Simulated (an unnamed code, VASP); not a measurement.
**In2O3 in two plane-wave programs**

Aim: how closely do two programs agree when they are given the same cell, functional and k mesh? The cell is taken from a series of runs on this material, whose earlier steps may have relaxed, scaled, displaced or heated it; both programs get it as it stands.

Calculated with the unnamed code; plane waves, with VASP 6.6.1 beside it; LDA.

## Step 1: The structure

The structure is trigonal, space group R-3c (No. 167). The conventional cell has a = 5.487 Å, b = 5.487 Å, c = 14.510 Å, α = 90.00°, β = 90.00°, γ = 120.00°. Nearest to In lie 6 O at 2.12 to 2.26 Å. Nearest to O lie 4 In at 2.12 to 2.26 Å. Farther neighbours and most contacts between anions are not listed.

Coordinates:

```xyz
10
Lattice="2.7435 1.5840 4.8367 -2.7435 1.5840 4.8367 0.0000 -3.1679 4.8367" Properties=species:S:1:pos:R:3 pbc="T T T"
In    0.0000    0.0000    5.1846
In    0.0000    0.0000    2.0704
In    0.0000    0.0000    9.3254
In    0.0000    0.0000   12.4396
O    -1.1084    1.5840    8.4642
O    -0.8176   -1.7519    8.4642
O     1.9259    0.1679    8.4642
O     1.1084   -1.5840    6.0458
O     0.8176    1.7519    6.0458
O    -1.9259   -0.1679    6.0458
```

## Step 2: VASP: dielectric response, LDA

The response to a field tests empty states and converges slowly with the mesh.

Lines of VASP's logs that name or quote its potential files are left out.

Input file INCAR:

```
SYSTEM = In2O3
PREC = Accurate
ENCUT = 520
EDIFF = 1E-08
NELM = 120
ISMEAR = 0
SIGMA = 0.01
LREAL = .FALSE.
ALGO = Normal
GGA = CA
NBANDS = 54
LORBIT = 11
LWAVE = .FALSE.
LCHARG = .FALSE.
ISIF = 2
LEPSILON = .TRUE.
LASPH = .TRUE.
GGA_COMPAT = .FALSE.
EFERMI = MIDGAP
KPAR = 2
```

Input file POSCAR:

```
In2O3
1.0
    2.7435000000      1.5839604635      4.8366666667
   -2.7435000000      1.5839604635      4.8366666667
    0.0000000000     -3.1679209270      4.8366666667
In O
4 6
Direct
    0.3573100000      0.3573100000      0.3573100000
    0.1426900000      0.1426900000      0.1426900000
    0.6426900000      0.6426900000      0.6426900000
    0.8573100000      0.8573100000      0.8573100000
    0.5480000000      0.9520000000      0.2500000000
    0.2500000000      0.5480000000      0.9520000000
    0.9520000000      0.2500000000      0.5480000000
    0.4520000000      0.0480000000      0.7500000000
    0.7500000000      0.4520000000      0.0480000000
    0.0480000000      0.7500000000      0.4520000000
```

Input file KPOINTS:

```
Automatic mesh
0
Gamma
6 6 6
0 0 0
```

Potentials, in the order of the species: In_d and O (LDA family, release 64).

On the command line:

```console
mpirun -np 2 vasp_std
```

Numbers of over 12 decimals in the logs are rounded to 6 here.

Output:

```text
[banner, memory and clock lines left out]
running    2 mpi-ranks, on    1 nodes
 distrk:  each k-point on    1 cores,    2 groups
 distr:  one band on    1 cores,    1 groups

 POSCAR found type information on POSCAR InO
 POSCAR found :  2 types and      10 ions
 LDA part: xc-table for (Slater(with rela. corr.)+CA(PZ))
 , standard interpolation
 POSCAR, INCAR and KPOINTS ok, starting setup
 FFT: planning ... GRIDC
 FFT: planning ... GRID_SOFT
 FFT: planning ... GRID
 WAVECAR not read
 entering main loop
       N       E                     dE             d eps       ncg     rms          rms(c)
DAV:   1     0.124980409766E+04    0.12498E+04   -0.41392E+04  3572   0.237E+03
DAV:   2     0.187173762096E+03   -0.10626E+04   -0.10174E+04  3600   0.647E+02
DAV:   3    -0.529446265718E+02   -0.24012E+03   -0.23333E+03  3830   0.275E+02
DAV:   4    -0.728623625410E+02   -0.19918E+02   -0.19741E+02  4712   0.853E+01
DAV:   5    -0.732688014805E+02   -0.40644E+00   -0.40566E+00  4424   0.130E+01    0.231E+01
DAV:   6    -0.637831765338E+02    0.94856E+01   -0.37606E+01  5266   0.626E+01    0.193E+01
DAV:   7    -0.637979713356E+02   -0.14795E-01   -0.35725E+00  4152   0.114E+01    0.448E+00
DAV:   8    -0.636918619885E+02    0.10611E+00   -0.31753E-01  5272   0.353E+00    0.239E+00
DAV:   9    -0.636476451356E+02    0.44217E-01   -0.58562E-02  5424   0.303E+00    0.452E-01
DAV:  10    -0.636444355185E+02    0.32096E-02   -0.19987E-02  5114   0.139E+00    0.111E-01
DAV:  11    -0.636446325448E+02   -0.19703E-03   -0.16037E-03  4458   0.251E-01    0.668E-02
DAV:  12    -0.636446086569E+02    0.23888E-04   -0.15073E-04  5536   0.763E-02    0.244E-02
DAV:  13    -0.636446093843E+02   -0.72733E-06   -0.75171E-06  5074   0.229E-02    0.602E-03
DAV:  14    -0.636446092226E+02    0.16162E-06   -0.93942E-07  5104   0.529E-03    0.252E-03
DAV:  15    -0.636446092147E+02    0.79854E-08   -0.51439E-08  3762   0.192E-03
   1 F= -.63644609E+02 E0= -.63644609E+02  d E =0.000000E+00
 Linear response reoptimize wavefunctions to high precision
DAV:   1    -0.636446092152E+02   -0.54752E-09   -0.83125E-09  2512   0.751E-04
DAV:   2    -0.636446092153E+02   -0.72760E-10   -0.17168E-09  2286   0.318E-04
DAV:   3    -0.636446092155E+02   -0.21646E-09   -0.55586E-10  2286   0.201E-04
 Linear response G [H, r] |phi>, progress :
  Direction:   1
       N       E                     dE             d eps       ncg     rms
RMM:   1    -0.315065162467E+03   -0.31507E+03    0.57696E+02  5196   0.213E+02
RMM:   2    -0.290009035315E+03    0.25056E+02   -0.91366E+01  5541   0.566E+01
RMM:   3    -0.292171261202E+03   -0.21622E+01   -0.12131E+01  6063   0.228E+01
RMM:   4    -0.292429504995E+03   -0.25824E+00   -0.23496E+00  6159   0.783E+00
RMM:   5    -0.292480074107E+03   -0.50569E-01   -0.58530E-01  6365   0.320E+00
RMM:   6    -0.292488131120E+03   -0.80570E-02   -0.18096E-01  6641   0.147E+00
RMM:   7    -0.292490129162E+03   -0.19980E-02   -0.24618E-02  6855   0.526E-01
RMM:   8    -0.292490528587E+03   -0.39942E-03   -0.53121E-03  6818   0.237E-01
RMM:   9    -0.292490631396E+03   -0.10281E-03   -0.29648E-03  6904   0.106E-01
RMM:  10    -0.292490607125E+03    0.24270E-04   -0.11568E-03  6985   0.460E-02
RMM:  11    -0.292490624787E+03   -0.17662E-04   -0.13627E-03  6898   0.219E-02
RMM:  12    -0.292490641489E+03   -0.16702E-04   -0.12560E-03  6893   0.138E-02
RMM:  13    -0.292490649741E+03   -0.82520E-05   -0.18749E-03  6974   0.111E-02
RMM:  14    -0.292490625794E+03    0.23947E-04   -0.13577E-03  7019   0.100E-02
RMM:  15    -0.292490640208E+03   -0.14414E-04   -0.17738E-03  7184   0.941E-03
RMM:  16    -0.292490626665E+03    0.13543E-04   -0.14416E-03  7301   0.919E-03
RMM:  17    -0.292490633067E+03   -0.64018E-05   -0.16898E-03  7439   0.902E-03
RMM:  18    -0.292490624432E+03    0.86351E-05   -0.14595E-03  7568   0.897E-03
 Linear response G [H, r] |phi>, progress :
  Direction:   2
       N       E                     dE             d eps       ncg     rms
 LRF_COMMUTATOR internal error: the vector H(1)-e(1) S(1) |phi(0)> is not orthog
 onal to |phi(0)> (-1.197907296810602E-004,-4.682712551051793E-014)
 LRF_COMMUTATOR internal error: the vector H(1)-e(1) S(1) |phi(0)> is not orthog
 onal to |phi(0)> (1.197907350245636E-004,-3.820901928186515E-014)
RMM:   1    -0.311952288743E+03   -0.31195E+03    0.63157E+02  5169   0.214E+02
RMM:   2    -0.291903080781E+03    0.20049E+02   -0.93445E+01  5558   0.568E+01
RMM:   3    -0.293884113775E+03   -0.19810E+01   -0.11624E+01  6010   0.231E+01
RMM:   4    -0.294200144243E+03   -0.31603E+00   -0.24608E+00  6160   0.799E+00
RMM:   5    -0.294250071404E+03   -0.49927E-01   -0.58984E-01  6311   0.328E+00
RMM:   6    -0.294258589348E+03   -0.85179E-02   -0.18882E-01  6641   0.156E+00
RMM:   7    -0.294260531905E+03   -0.19426E-02   -0.27574E-02  6779   0.577E-01
RMM:   8    -0.294260887139E+03   -0.35523E-03   -0.49794E-03  6939   0.261E-01
[...]
RMM:  14    -0.144736060138E+01   -0.14447E-09   -0.10377E-06  5313   0.538E-04
RMM:  15    -0.144736060251E+01   -0.11291E-08   -0.61956E-07  5339   0.485E-04
RMM:  16    -0.144736060205E+01    0.46733E-09   -0.14458E-07  5327   0.465E-04
RMM:  17    -0.144736060244E+01   -0.39766E-09    0.54915E-08  5363   0.453E-04
 change of polarisation eV/A/(eV/A) component  1 :     2.895    -0.221    -0.136
[...]
dielectric tensor                  component  3 :    -0.195    -0.415     5.016
 Linear response to external field, progress :
  Direction:   1
       N       E                     dE             d eps       ncg     rms          rms(c)
RMM:   1    -0.118379455143E+01   -0.11838E+01   -0.42649E+00 10622   0.667E+00
RMM:   2    -0.146324758570E+01   -0.27945E+00   -0.11585E-01 12904   0.170E+00    0.202E+00
RMM:   3    -0.144445833606E+01    0.18789E-01   -0.26175E-02 12996   0.765E-01    0.121E+00
RMM:   4    -0.147367817786E+01   -0.29220E-01   -0.20526E-02 12625   0.697E-01    0.139E-01
RMM:   5    -0.147670369567E+01   -0.30255E-02   -0.29830E-03 13537   0.301E-01    0.127E-01
RMM:   6    -0.147792477389E+01   -0.12211E-02   -0.70598E-04 13380   0.110E-01    0.705E-02
RMM:   7    -0.147808906382E+01   -0.16429E-03   -0.16974E-04 13911   0.470E-02    0.635E-02
RMM:   8    -0.147835300807E+01   -0.26394E-03   -0.50925E-05 13968   0.247E-02    0.141E-02
RMM:   9    -0.147797172477E+01    0.38128E-03   -0.10095E-05 13747   0.121E-02    0.109E-02
RMM:  10    -0.147790715891E+01    0.64566E-04   -0.24815E-06 13961   0.504E-03    0.471E-03
RMM:  11    -0.147783744505E+01    0.69714E-04   -0.29123E-07 14008   0.280E-03    0.192E-03
RMM:  12    -0.147785707634E+01   -0.19631E-04    0.56729E-08 13330   0.150E-03    0.239E-03
RMM:  13    -0.147785381836E+01    0.32580E-05   -0.45694E-07 14546   0.855E-04    0.163E-03
RMM:  14    -0.147785331065E+01    0.50771E-06   -0.24160E-07 13376   0.591E-04    0.843E-04
RMM:  15    -0.147785204447E+01    0.12662E-05    0.55320E-09 12176   0.494E-04    0.118E-04
RMM:  16    -0.147785088745E+01    0.11570E-05    0.26988E-07 12200   0.455E-04    0.346E-05
RMM:  17    -0.147785065081E+01    0.23664E-06   -0.65476E-08 11637   0.436E-04    0.344E-05
RMM:  18    -0.147785030226E+01    0.34854E-06    0.85521E-08 11859   0.429E-04    0.154E-05
RMM:  19    -0.147785024124E+01    0.61022E-07   -0.13901E-07 11584   0.423E-04    0.145E-05
RMM:  20    -0.147785022013E+01    0.21109E-07    0.10253E-07 11561   0.420E-04    0.493E-06
 change of polarisation eV/A/(eV/A) component  1 :     2.838    -0.102    -0.204
 dielectric tensor                  component  1 :     5.073    -0.146    -0.293
 Linear response to external field, progress :
  Direction:   2
       N       E                     dE             d eps       ncg     rms          rms(c)
RMM:   1    -0.118728767194E+01   -0.11873E+01   -0.42998E+00 10590   0.667E+00
RMM:   2    -0.146324728767E+01   -0.27596E+00   -0.11542E-01 12881   0.170E+00    0.202E+00
RMM:   3    -0.144449534203E+01    0.18752E-01   -0.26056E-02 12986   0.761E-01    0.121E+00
RMM:   4    -0.147373318103E+01   -0.29238E-01   -0.20632E-02 12619   0.698E-01    0.138E-01
RMM:   5    -0.147670924150E+01   -0.29761E-02   -0.29837E-03 13549   0.303E-01    0.127E-01
RMM:   6    -0.147793046323E+01   -0.12212E-02   -0.70809E-04 13358   0.110E-01    0.696E-02
RMM:   7    -0.147809278445E+01   -0.16232E-03   -0.16930E-04 13906   0.472E-02    0.628E-02
RMM:   8    -0.147838890891E+01   -0.29612E-03   -0.51584E-05 13995   0.251E-02    0.109E-02
RMM:   9    -0.147797426163E+01    0.41465E-03   -0.10461E-05 13730   0.126E-02    0.840E-03
RMM:  10    -0.147788693415E+01    0.87327E-04   -0.82684E-07 13987   0.522E-03    0.819E-03
RMM:  11    -0.147784118228E+01    0.45752E-04   -0.17832E-06 13994   0.267E-03    0.210E-03
RMM:  12    -0.147786301997E+01   -0.21838E-04    0.92991E-07 13613   0.151E-03    0.249E-03
RMM:  13    -0.147786086340E+01    0.21566E-05   -0.14897E-06 14596   0.852E-04    0.164E-03
RMM:  14    -0.147785958430E+01    0.12791E-05    0.44515E-07 13288   0.595E-04    0.621E-04
RMM:  15    -0.147785830331E+01    0.12810E-05   -0.20278E-07 12103   0.495E-04    0.205E-04
RMM:  16    -0.147785721393E+01    0.10894E-05   -0.66796E-08 12293   0.458E-04    0.187E-05
RMM:  17    -0.147785699376E+01    0.22017E-06   -0.34279E-08 11601   0.439E-04    0.150E-05
RMM:  18    -0.147785674820E+01    0.24556E-06   -0.50978E-08 11695   0.431E-04    0.758E-06
 change of polarisation eV/A/(eV/A) component  2 :    -0.102     2.838     0.000
 dielectric tensor                  component  2 :    -0.146     5.073     0.000
 Linear response to external field, progress :
  Direction:   3
       N       E                     dE             d eps       ncg     rms          rms(c)
RMM:   1    -0.108909351492E+01   -0.10891E+01   -0.36214E+00  4881   0.664E+00
RMM:   2    -0.139187223808E+01   -0.30278E+00   -0.10813E-01  6005   0.170E+00    0.196E+00
RMM:   3    -0.137400356565E+01    0.17869E-01   -0.28392E-02  6190   0.816E-01    0.115E+00
RMM:   4    -0.140167092735E+01   -0.27667E-01   -0.22894E-02  6052   0.719E-01    0.119E-01
RMM:   5    -0.140450355486E+01   -0.28326E-02   -0.24699E-03  5628   0.316E-01    0.967E-02
RMM:   6    -0.140543574577E+01   -0.93219E-03   -0.77591E-04  5916   0.140E-01    0.797E-02
RMM:   7    -0.140552965206E+01   -0.93906E-04   -0.20297E-04  6417   0.561E-02    0.508E-02
RMM:   8    -0.140559025296E+01   -0.60601E-04   -0.63625E-05  6351   0.246E-02    0.119E-02
RMM:   9    -0.140556698175E+01    0.23271E-04   -0.79465E-06  6484   0.898E-03    0.394E-03
RMM:  10    -0.140554358909E+01    0.23393E-04   -0.27686E-06  6585   0.456E-03    0.134E-03
RMM:  11    -0.140553615627E+01    0.74328E-05   -0.54109E-06  6515   0.228E-03    0.495E-04
RMM:  12    -0.140553008454E+01    0.60717E-05    0.62019E-07  6723   0.118E-03    0.422E-04
RMM:  13    -0.140553000817E+01    0.76371E-07   -0.11526E-06  6546   0.712E-04    0.144E-04
RMM:  14    -0.140552949005E+01    0.51812E-06   -0.17292E-07  6098   0.561E-04    0.942E-05
RMM:  15    -0.140552995547E+01   -0.46541E-06   -0.50052E-07  5939   0.473E-04    0.191E-04
RMM:  16    -0.140552998123E+01   -0.25767E-07   -0.53395E-08  5250   0.432E-04    0.367E-04
RMM:  17    -0.140552994323E+01    0.38008E-07    0.50688E-07  5089   0.419E-04    0.267E-04
RMM:  18    -0.140552991233E+01    0.30896E-07    0.52374E-07  5348   0.416E-04    0.194E-05
RMM:  19    -0.140552992867E+01   -0.16342E-07    0.71426E-07  5154   0.411E-04    0.491E-05
RMM:  20    -0.140552992304E+01    0.56310E-08    0.60297E-07  5152   0.409E-04    0.214E-05
RMM:  21    -0.140552993916E+01   -0.16120E-07    0.42980E-07  5146   0.408E-04    0.937E-06
 change of polarisation eV/A/(eV/A) component  3 :    -0.134    -0.284     2.700
 dielectric tensor                  component  3 :    -0.193    -0.408     4.874
 Born effective charges drift removed
```

From OUTCAR (step 2):

```text
ion  position               nearest neighbor table
   1  0.357  0.357  0.357-   9 2.12   8 2.12  10 2.12   7 2.26   6 2.26   5 2.26   2 3.11   3 3.24
                             3 3.24   3 3.24   2 3.61   2 3.61   2 3.61   4 3.99   4 3.99   4 3.99
   2  0.143  0.143  0.143-  10 2.12   8 2.12   9 2.12   7 2.26   6 2.26   5 2.26   1 3.11   4 3.24
                             4 3.24   4 3.24   1 3.61   1 3.61   1 3.61   3 3.99   3 3.99   3 3.99
   3  0.643  0.643  0.643-   6 2.12   5 2.12   7 2.12   9 2.26  10 2.26   8 2.26   4 3.11   1 3.24
                             1 3.24   1 3.24   4 3.61   4 3.61   4 3.61   2 3.99   2 3.99   2 3.99
   4  0.857  0.857  0.857-   7 2.12   5 2.12   6 2.12   9 2.26  10 2.26   8 2.26   3 3.11   2 3.24
                             2 3.24   2 3.24   3 3.61   3 3.61   3 3.61   1 3.99   1 3.99   1 3.99
   5  0.548  0.952  0.250-   3 2.12   4 2.12   1 2.26   2 2.26
   6  0.250  0.548  0.952-   3 2.12   4 2.12   1 2.26   2 2.26
   7  0.952  0.250  0.548-   4 2.12   3 2.12   1 2.26   2 2.26
   8  0.452  0.048  0.750-   1 2.12   2 2.12   3 2.26   4 2.26
   9  0.750  0.452  0.048-   1 2.12   2 2.12   3 2.26   4 2.26
  10  0.048  0.750  0.452-   2 2.12   1 2.12   3 2.26   4 2.26

  LATTYP: Found a trigonal (rhomboedric) cell.
 ALAT       =     5.7817875648
 COS(alpha) =     0.5496857780

 Subroutine GETGRP returns: Found 12 space group operations
 (whereof  6 operations were pure point group operations)

The static configuration has the point symmetry S_6 .
 The point group associated with its full space group is D_3d.

 Found     32 irreducible k-points:

   k-points           NKPTS =     32   k-points in BZ     NKDIM =     32   number of bands    NBANDS=     54

   dimension x,y,z NGX =    48 NGY =   48 NGZ =   48
   dimension x,y,z NGXF=    96 NGYF=   96 NGZF=   96

   ENCUT  =  520.0 eV  38.22 Ry    6.18 a.u.  10.75 10.75 10.75*2*pi/ulx,y,z

   NELECT =      88.0000    total number of electrons

 k-points in reciprocal lattice and weights: Automatic mesh
   0.00000000  0.00000000  0.00000000       0.005
   0.16666667 -0.00000000  0.00000000       0.028
   0.33333333 -0.00000000  0.00000000       0.028
   0.50000000 -0.00000000  0.00000000       0.014
   0.16666667  0.16666667  0.00000000       0.028
   0.33333333  0.16666667 -0.00000000       0.056
   0.50000000  0.16666667  0.00000000       0.056
  -0.33333333  0.16666667 -0.00000000       0.056
  -0.16666667  0.16666667  0.00000000       0.028
[...]
-0.33333333  0.50000000  0.33333333       0.028
   0.50000000  0.50000000  0.50000000       0.005

 average (electrostatic) potential at core
       1 -92.6360       2 -92.6360       3 -92.6360       4 -92.6360       5 -68.9567
       6 -68.9567       7 -68.9567       8 -68.9567       9 -68.9567      10 -68.9567

  Total       -1.8456386     -1.8456386     -2.2475915     -0.0000000      0.0000000      0.0000000
  in kB      -23.4482557    -23.4482557    -28.5549399     -0.0000000      0.0000000      0.0000000
  external PRESSURE =     -25.1504838 kB  Pullay stress =       0.0000000 kB

  energy-cutoff  :      520.00
  volume of cell :      126.11
      direct lattice vectors                 reciprocal lattice vectors
     2.743500000  1.583960463  4.836666667     0.182248952  0.105221482  0.068917988
    -2.743500000  1.583960463  4.836666667    -0.182248952  0.105221482  0.068917988
     0.000000000 -3.167920927  4.836666667     0.000000000 -0.210442963  0.068917988

 POSITION                                       TOTAL-FORCE (eV/Angst)
 -----------------------------------------------------------------------------------
      0.00000      0.00000      5.18457         0.000000     -0.000000     -0.100383
      0.00000      0.00000      2.07043         0.000000     -0.000000      0.100383
      0.00000      0.00000      9.32543         0.000000     -0.000000      0.100383
      0.00000      0.00000     12.43957         0.000000     -0.000000     -0.100383
     -1.10837      1.58396      8.46417        -0.173982     -0.000000      0.000000
     -0.81756     -1.75186      8.46417         0.086991     -0.150673      0.000000
      1.92594      0.16790      8.46417         0.086991      0.150673      0.000000
      1.10837     -1.58396      6.04583         0.173982     -0.000000     -0.000000
      0.81756      1.75186      6.04583        -0.086991      0.150673      0.000000
     -1.92594     -0.16790      6.04583        -0.086991     -0.150673      0.000000
 -----------------------------------------------------------------------------------
    total drift:                                0.000000     -0.000000      0.000000

 MACROSCOPIC STATIC DIELECTRIC TENSOR (including local field effects in DFT)
 ------------------------------------------------------
           5.072925    -0.000000     0.000000
           0.000000     5.072925     0.000000
           0.000000    -0.000000     4.873894
 ------------------------------------------------------

 PIEZOELECTRIC TENSOR (including local field effects)  for field in x, y, z        (C/m^2)
          XX          YY          ZZ          XY          YZ          ZX
  --------------------------------------------------------------------------------
  x     0.00000     0.00000     0.00000     0.00000     0.00000     0.00000
  y     0.00000     0.00000     0.00000     0.00000     0.00000     0.00000
  z     0.00000     0.00000     0.00000     0.00000     0.00000     0.00000

 BORN EFFECTIVE CHARGES (including local field effects) (in |e|, cummulative output)
 ---------------------------------------------------------------------------------
 ion    1
    1     3.34136    -0.02705     0.00000
    2     0.02705     3.34136     0.00000
    3    -0.00000     0.00000     3.23442
 ion    2
    1     3.34136     0.02705    -0.00000
    2    -0.02705     3.34136     0.00000
    3     0.00000     0.00000     3.23442
 ion    3
    1     3.34136    -0.02705     0.00000
    2     0.02705     3.34136     0.00000
    3    -0.00000     0.00000     3.23442
 ion    4
    1     3.34136     0.02705    -0.00000
    2    -0.02705     3.34136     0.00000
    3     0.00000    -0.00000     3.23442
 ion    5
    1    -2.34205     0.00000     0.00000
    2     0.00000    -2.11310     0.38803
    3     0.00000     0.53291    -2.15628
 ion    6
    1    -2.17034     0.09914    -0.33605
    2     0.09914    -2.28481    -0.19402
    3    -0.46152    -0.26646    -2.15628
 ion    7
    1    -2.17034    -0.09914     0.33605
    2    -0.09914    -2.28481    -0.19402
    3     0.46152    -0.26646    -2.15628
 ion    8
    1    -2.34205     0.00000     0.00000
    2     0.00000    -2.11310     0.38803
    3     0.00000     0.53291    -2.15628
 ion    9
    1    -2.17034     0.09914    -0.33605
    2     0.09914    -2.28481    -0.19402
    3    -0.46152    -0.26646    -2.15628
 ion   10
    1    -2.17034    -0.09914     0.33605
    2    -0.09914    -2.28481    -0.19402
    3     0.46152    -0.26646    -2.15628
```

(Continued in part 2 of 2.)

[Lines on the potential files, build, host, timing and source positions are cut from VASP's logs without a mark.]

[Logs are printed without paths, hosts, clocks, repeated set-up lines and the standing remarks that a program may print on its own settings, such as how far it seeks lower states.]

[Hosts, paths, dates, database ids (printed as entryN), source tags and the programs' standing remarks are cut or masked in the printed files.]

[VASP runs that did not converge can be left out without a line of their own.]
